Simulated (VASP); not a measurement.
# K2TeCl6 (I4/mmm) in VASP: further runs, part 2 of 2

VASP 6.6.1. The steps go on from the part before.

## 5. Single point, PBE

INCAR reads:

```
PREC     = Accurate       # precision mode
ENCUT    = 520            # plane-wave cutoff, eV
EDIFF    = 1E-6           # SCF threshold, eV
ISMEAR   = -1             # smearing method
SIGMA    = 0.1            # smearing width, eV
LREAL    = False          # projectors in reciprocal space
LASPH    = True           # aspherical terms in the spheres
NELM     = 100            # most SCF steps
ALGO     = Fast           # electronic algorithm
ISIF     = 2              # what is computed and relaxed
LWAVE    = False          # write WAVECAR
LCHARG   = False          # write CHGCAR
GGA      = PE             # functional
NBANDS   = 43             # bands
NELECT   = 65.0
```

KPOINTS reads:

```
Automatic mesh
0
Gamma
  4 4 4
```

POSCAR reads:

```
K2TeCl6
1.0
    0.0000000000      7.1071750000      0.0000000000
    7.1071750000      0.0000000000      0.0000000000
    3.5535870000      3.5535870000     -5.0255750000
Te K Cl
1 2 6
Direct
    0.0000000000      0.0000000000      0.0000000000
    0.2500000000      0.7500000000      0.5000000000
    0.7500000000      0.2500000000      0.5000000000
    0.2500000000      0.2500000000      0.5000000000
    0.7500000000      0.7500000000      0.5000000000
    0.2510000000      0.2510000000      0.0000000000
    0.2510000000      0.7490000000      0.0000000000
    0.7490000000      0.7490000000      0.0000000000
    0.7490000000      0.2510000000      0.0000000000
```

Potentials or basis: VASP PAW PBE potentials, release 64 (Te, K_sv, Cl).

Command:

```console
> cat potpaw_PBE.64/Te/POTCAR potpaw_PBE.64/K_sv/POTCAR potpaw_PBE.64/Cl/POTCAR > POTCAR
> mpirun -np 1 vasp_std > vasp.out
```

OUTCAR:

```text
PREC = Accurate
   ENCUT = 520
   EDIFF = 1E-6
   ISMEAR = -1
   LREAL = False
   LASPH = True
   NELM = 100
   ISIF = 2
   GGA = PE
   NELECT = 65.0

 ion  position               nearest neighbor table
   1  0.000  0.000  0.000-   5 2.51   4 2.51   7 2.52   8 2.52   9 2.52   6 2.52
   2  0.250  0.750  0.500-
   3  0.750  0.250  0.500-
   4  0.250  0.250  0.500-   1 2.51
   5  0.750  0.750  0.500-   1 2.51
   6  0.251  0.251  0.000-   1 2.52
   7  0.251  0.749  0.000-   1 2.52
   8  0.749  0.749  0.000-   1 2.52
   9  0.749  0.251  0.000-   1 2.52

  LATTYP: Found a face centered cubic cell.
 ALAT       =    10.0511059306

  Lattice vectors:

 A1 = (   3.5535870000,   3.5535870000,  -5.0255750000)
 A2 = (  -3.5535880000,   3.5535870000,  -5.0255750000)
 A3 = (   0.0000000000,   7.1071750000,   0.0000000000)

Analysis of symmetry for initial positions (statically):
=====================================================================
 Subroutine PRICEL returns:
 Original cell was already a primitive cell.

 Routine SETGRP: Setting up the symmetry group for a
 face centered cubic supercell.

 Subroutine GETGRP returns: Found 16 space group operations
 (whereof 16 operations were pure point group operations)
 out of a pool of 48 trial point group operations.

The static configuration has the point symmetry D_4h.

Analysis of symmetry for dynamics (positions and initial velocities):
=====================================================================
 Subroutine PRICEL returns:
 Original cell was already a primitive cell.

 Routine SETGRP: Setting up the symmetry group for a
 face centered cubic supercell.

 Subroutine GETGRP returns: Found 16 space group operations
 (whereof 16 operations were pure point group operations)
 out of a pool of 48 trial point group operations.

The dynamic configuration has the point symmetry D_4h.
[... 126 lines left out ...]
   GGA     = PE    functional components
   LHFCALC =     F    Hartree Fock is set to
   AEXX    =    0.0000 exact exchange contribution
   IVDW    =     0    specifies the selected vdW correction
   LEPSILON=     F    determine dielectric tensor
   LRPA    =     F    only Hartree local field effects (RPA)
 non-spin polarized calculation
 RMM-DIIS sequential band-by-band and
  energy-cutoff  :      520.00
  volume of cell :      253.85
 maximum number of plane-waves:      6855
 NGX is ok and might be reduce to    54
   NGX = 27   NGY = 27   NGZ = 27

 number of electron      64.9999995 magnetization

 Free energy of the ion-electron system (eV)
  ---------------------------------------------------
  ext. energy  EPLUGINS =         0.00000000
  ---------------------------------------------------
  free energy    TOTEN  =       -28.15875661 eV

  energy without entropy =      -28.06236314  energy(sigma->0) =      -28.11055988

 E-fermi :   0.4342     XC(G=0):  -8.0456

 val. band max:        0.4004144841   @ k =   0.2500   0.2500  -0.0000
 cond. band min:       0.5207738544   @ k =  -0.2500   0.0000   0.2500
 fundamental gap:      0.1203593703
 Fermi energy:         0.4341671361

 k-point     1 :       0.0000    0.0000    0.0000
  band No.  band energies     occupation
      1     -27.4484      2.00000
      2     -27.4466      2.00000
      3     -14.8328      2.00000
      4     -13.4853      2.00000
      5     -13.4526      2.00000
      6     -13.4526      2.00000
[... 587 lines left out ...]
     42       9.2087      0.00000
     43       9.3117      0.00000

------------------------ aborting loop because EDIFF is reached ----------------------------------------

  FORCE on cell =-STRESS in cart. coord.  units (eV):
  Direction    XX          YY          ZZ          XY          YZ          ZX
  --------------------------------------------------------------------------------------
  -------------------------------------------------------------------------------------
  Total       -7.7824692     -7.7824692     -7.4758571     -0.0000000     -0.0000007     -0.0000007
  in kB      -49.1188530    -49.1188530    -47.1836787     -0.0000000     -0.0000047     -0.0000047
  external PRESSURE =     -48.4737949 kB  Pullay stress =       0.0000000 kB

 VOLUME and BASIS-vectors are now :
 -----------------------------------------------------------------------------
  energy-cutoff  :      520.00
  volume of cell :      253.85
      direct lattice vectors                 reciprocal lattice vectors
     0.000000000  7.107175000  0.000000000     0.000000000  0.140702881  0.099491089
     7.107175000  0.000000000  0.000000000     0.140702881  0.000000000  0.099491089
     3.553587000  3.553587000 -5.025575000     0.000000000  0.000000000 -0.198982206

 POSITION                                       TOTAL-FORCE (eV/Angst)
 -----------------------------------------------------------------------------------
      0.00000      0.00000      0.00000         0.000000     -0.000000      0.000000
      7.10717      3.55359     -2.51279         0.000000      0.000000      0.000000
      3.55359      7.10717     -2.51279         0.000000     -0.000000      0.000000
      3.55359      3.55359     -2.51279        -0.000000     -0.000000     -0.446490
      7.10717      7.10717     -2.51279         0.000000      0.000000      0.446490
      1.78390      1.78390      0.00000        -0.363687     -0.363687      0.000000
      5.32327      1.78390      0.00000         0.363687     -0.363687      0.000000
      5.32327      5.32327      0.00000         0.363687      0.363687     -0.000000
      1.78390      5.32327      0.00000        -0.363687      0.363687     -0.000000
 -----------------------------------------------------------------------------------
    total drift:                                0.000000     -0.000000      0.000000

  FREE ENERGIE OF THE ION-ELECTRON SYSTEM (eV)
  ---------------------------------------------------
  free  energy   TOTEN  =       -28.1587566148 eV

  energy  without entropy=      -28.0623631392  energy(sigma->0) =      -28.11055988
```

It took 2 min on 1 thread of Intel Xeon 6975P-C (Granite Rapids), shared host; peak memory 0.46 GiB.

Results:

| Property | Result |
| --- | --- |
| Free energy | -28.1588 eV |
| Largest force | 0.514 eV/Å |
| Band gap on the k mesh | none (metal or under the smearing width) |

Forces on the atoms (eV/Å):
```
Te   0.000  0.000  0.000
K    0.000  0.000  0.000
K    0.000  0.000  0.000
Cl   0.000  0.000 -0.446
Cl   0.000  0.000  0.446
Cl  -0.364 -0.364  0.000
Cl   0.364 -0.364  0.000
Cl   0.364  0.364  0.000
Cl  -0.364  0.364  0.000
```

Levels at points of the mesh, in eV from the Fermi level:
```
           k point  band 31  band 32  band 33  band 34  band 35  band 36
(0.00, 0.00, 0.00)    -0.63    -0.63    -0.62     3.12     3.12     3.17
(0.50, 0.00, 0.00)    -0.98    -0.94    -0.05     2.71     3.80     3.84
(0.50, 0.50, 0.00)    -1.29    -0.64     0.20     3.48     3.54     3.74
(0.00, 0.00, 0.50)    -1.28    -0.63     0.20     3.48     3.48     3.80
```

Caveat: the cell carries a net charge on a neutralising background, which shifts energy and pressure; the cell is charged against a uniform background, so pressure and absolute levels hang on convention; an odd number of electrons without spin polarisation forces a metal; a magnetic or distorted state may lie lower. The run has no spin-orbit coupling, so splittings on Te are missing.
